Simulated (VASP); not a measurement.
# MnNi3 (Pm-3m) in VASP: a series of runs, part 2 of 2

VASP 6.6.1.

## 3. Single point, PBEsol, collinear spin, ferromagnetic start (11.08 Å³/atom)

This run uses another cell than the first one, of 11.08 Å³/atom.

File INCAR:

```
PREC     = Accurate       # precision mode
ENCUT    = 520            # plane-wave cutoff, eV
EDIFF    = 1E-6           # SCF threshold, eV
ISMEAR   = 0              # smearing method
SIGMA    = 0.1            # smearing width, eV
LREAL    = False          # projectors in reciprocal space
LASPH    = True           # aspherical terms in the spheres
NELM     = 150            # most SCF steps
ALGO     = Fast           # electronic algorithm
ISIF     = 2              # what is computed and relaxed
LWAVE    = False          # write WAVECAR
LCHARG   = False          # write CHGCAR
ISPIN    = 2              # spin polarisation
MAGMOM   = 3.27 0.59 0.59 0.59 # initial moments
LORBIT   = 11             # projections on sites
LMAXMIX  = 4              # l up to which the mixer works
GGA      = PS             # functional
NBANDS   = 34             # bands
```

File KPOINTS:

```
regular mesh
0
Gamma
  12 12 12
```

File POSCAR:

```
MnNi3
1.0
    3.5391579771      0.0000000000      0.0000000000
    0.0000000000      3.5391579771      0.0000000000
    0.0000000000      0.0000000000      3.5391579771
Mn Ni
1 3
Direct
    0.0000000000      0.0000000000      0.0000000000
    0.0000000000      0.5000000000      0.5000000000
    0.5000000000      0.0000000000      0.5000000000
    0.5000000000      0.5000000000      0.0000000000
```

Potentials or basis: VASP PAW PBE potentials, release 64 (Mn_pv, Ni).

Launch:

```
$ cat potpaw_PBE.64/Mn_pv/POTCAR potpaw_PBE.64/Ni/POTCAR > POTCAR
$ mpirun -np 1 vasp_std > vasp.out
```

OUTCAR:

```text
PREC = Accurate
   ENCUT = 520
   EDIFF = 1E-6
   ISMEAR = 0
   LREAL = False
   LASPH = True
   NELM = 150
   ISIF = 2
   ISPIN = 2
   LORBIT = 11
   GGA = PS

 ion  position               nearest neighbor table
   1  0.000  0.000  0.000-   2 2.50   3 2.50   4 2.50   2 2.50   3 2.50   2 2.50   4 2.50   2 2.50
                             3 2.50   4 2.50   3 2.50   4 2.50
   2  0.000  0.500  0.500-   1 2.50   3 2.50   4 2.50   1 2.50   4 2.50   1 2.50   3 2.50   1 2.50
                             3 2.50   4 2.50   4 2.50   3 2.50
   3  0.500  0.000  0.500-   1 2.50   2 2.50   4 2.50   1 2.50   4 2.50   2 2.50   4 2.50   4 2.50
                             1 2.50   2 2.50   1 2.50   2 2.50
   4  0.500  0.500  0.000-   1 2.50   2 2.50   3 2.50   2 2.50   3 2.50   1 2.50   3 2.50   3 2.50
                             1 2.50   2 2.50   2 2.50   1 2.50

  LATTYP: Found a simple cubic cell.
 ALAT       =     3.5391579771

  Lattice vectors:
[... 1945 lines left out ...]

  FORCE on cell =-STRESS in cart. coord.  units (eV):
  Direction    XX          YY          ZZ          XY          YZ          ZX
  --------------------------------------------------------------------------------------
  -------------------------------------------------------------------------------------
  Total       -1.4862310     -1.4862310     -1.4862310      0.0000000     -0.0000000      0.0000000
  in kB      -53.7151832    -53.7151832    -53.7151832      0.0000000     -0.0000000      0.0000000
  external PRESSURE =     -53.7151832 kB  Pullay stress =       0.0000000 kB

 VOLUME and BASIS-vectors are now :
 -----------------------------------------------------------------------------
  energy-cutoff  :      520.00
  volume of cell :       44.33
      direct lattice vectors                 reciprocal lattice vectors
     3.539157977  0.000000000  0.000000000     0.282553084  0.000000000  0.000000000
     0.000000000  3.539157977  0.000000000     0.000000000  0.282553084  0.000000000
     0.000000000  0.000000000  3.539157977     0.000000000  0.000000000  0.282553084

 POSITION                                       TOTAL-FORCE (eV/Angst)
 -----------------------------------------------------------------------------------
      0.00000      0.00000      0.00000         0.000000      0.000000      0.000000
      0.00000      1.76958      1.76958         0.000000      0.000000      0.000000
      1.76958      0.00000      1.76958         0.000000      0.000000      0.000000
      1.76958      1.76958      0.00000         0.000000      0.000000      0.000000
 -----------------------------------------------------------------------------------
    total drift:                                0.000000      0.000000      0.000000

  FREE ENERGIE OF THE ION-ELECTRON SYSTEM (eV)
  ---------------------------------------------------
  free  energy   TOTEN  =       -28.4359594781 eV

  energy  without entropy=      -28.4163605640  energy(sigma->0) =      -28.42616002

 total charge

# of ion       s       p       d       tot
------------------------------------------
    1        0.370   6.310   5.029  11.709
    2        0.517   0.526   8.328   9.371
    3        0.517   0.526   8.328   9.371
    4        0.517   0.526   8.328   9.371
--------------------------------------------------
tot          1.921   7.889  30.012  39.822

 magnetization (x)

# of ion       s       p       d       tot
------------------------------------------
    1        0.013   0.017   3.119   3.149
    2       -0.019  -0.031   0.558   0.508
    3       -0.019  -0.031   0.558   0.508
    4       -0.019  -0.031   0.558   0.508
--------------------------------------------------
tot         -0.045  -0.075   4.792   4.673
```

OSZICAR:

```text
N       E                     dE             d eps       ncg     rms          rms(c)
DAV:   1     0.332850778431E+03    0.33285E+03   -0.20139E+04 12184   0.178E+03
DAV:   2    -0.104892445313E+02   -0.34334E+03   -0.32430E+03 11432   0.379E+02
DAV:   3    -0.330245542858E+02   -0.22535E+02   -0.21357E+02 11958   0.119E+02
DAV:   4    -0.334028205644E+02   -0.37827E+00   -0.37780E+00 13342   0.159E+01
DAV:   5    -0.334161171145E+02   -0.13297E-01   -0.13296E-01 15702   0.257E+00    0.226E+01
RMM:   6    -0.295409061966E+02    0.38752E+01   -0.27310E+01 12651   0.489E+01    0.156E+01
RMM:   7    -0.330649072787E+02   -0.35240E+01   -0.71456E+00 12765   0.240E+01    0.342E+01
RMM:   8    -0.284099174974E+02    0.46550E+01   -0.11759E+00 12516   0.903E+00    0.445E+00
RMM:   9    -0.284508113818E+02   -0.40894E-01   -0.69940E-02 13113   0.203E+00    0.306E+00
RMM:  10    -0.284413707555E+02    0.94406E-02   -0.33405E-02 13530   0.128E+00    0.185E+00
RMM:  11    -0.284312374421E+02    0.10133E-01   -0.88828E-03 13866   0.717E-01    0.118E+00
RMM:  12    -0.284358192368E+02   -0.45818E-02   -0.41737E-03 14016   0.507E-01    0.355E-01
RMM:  13    -0.284359974711E+02   -0.17823E-03   -0.10013E-03 15007   0.178E-01    0.121E-01
RMM:  14    -0.284359783074E+02    0.19164E-04   -0.21331E-04 16370   0.916E-02    0.750E-02
RMM:  15    -0.284359530260E+02    0.25281E-04   -0.45230E-05 15925   0.383E-02    0.449E-02
RMM:  16    -0.284359574981E+02   -0.44721E-05   -0.11100E-05 14040   0.228E-02    0.149E-02
RMM:  17    -0.284359591505E+02   -0.16524E-05   -0.44243E-06 11505   0.126E-02    0.364E-03
RMM:  18    -0.284359594781E+02   -0.32753E-06   -0.96381E-07  8116   0.658E-03
   1 F= -.28435959E+02 E0= -.28426160E+02  d E =-.195989E-01  mag=     4.7111
```

Run time: 3.4 min. Hardware: 1 thread of Intel Xeon Platinum 8488C (Sapphire Rapids), shared host; peak memory 0.3 GiB.

What came out:

```
Free energy                                           : -28.4360 eV
Pressure                                              : -5.4 GPa
Net moment                                            : 4.71 μB per cell
Site moments                                          : Mn +3.15; Ni +0.51 μB
Valence electrons inside the program's atomic spheres : Mn 11.71; Ni 9.37
```

Caveat: the cell stands under tension; the PAW data sets were made with another functional, which shifts forces and pressure a little.
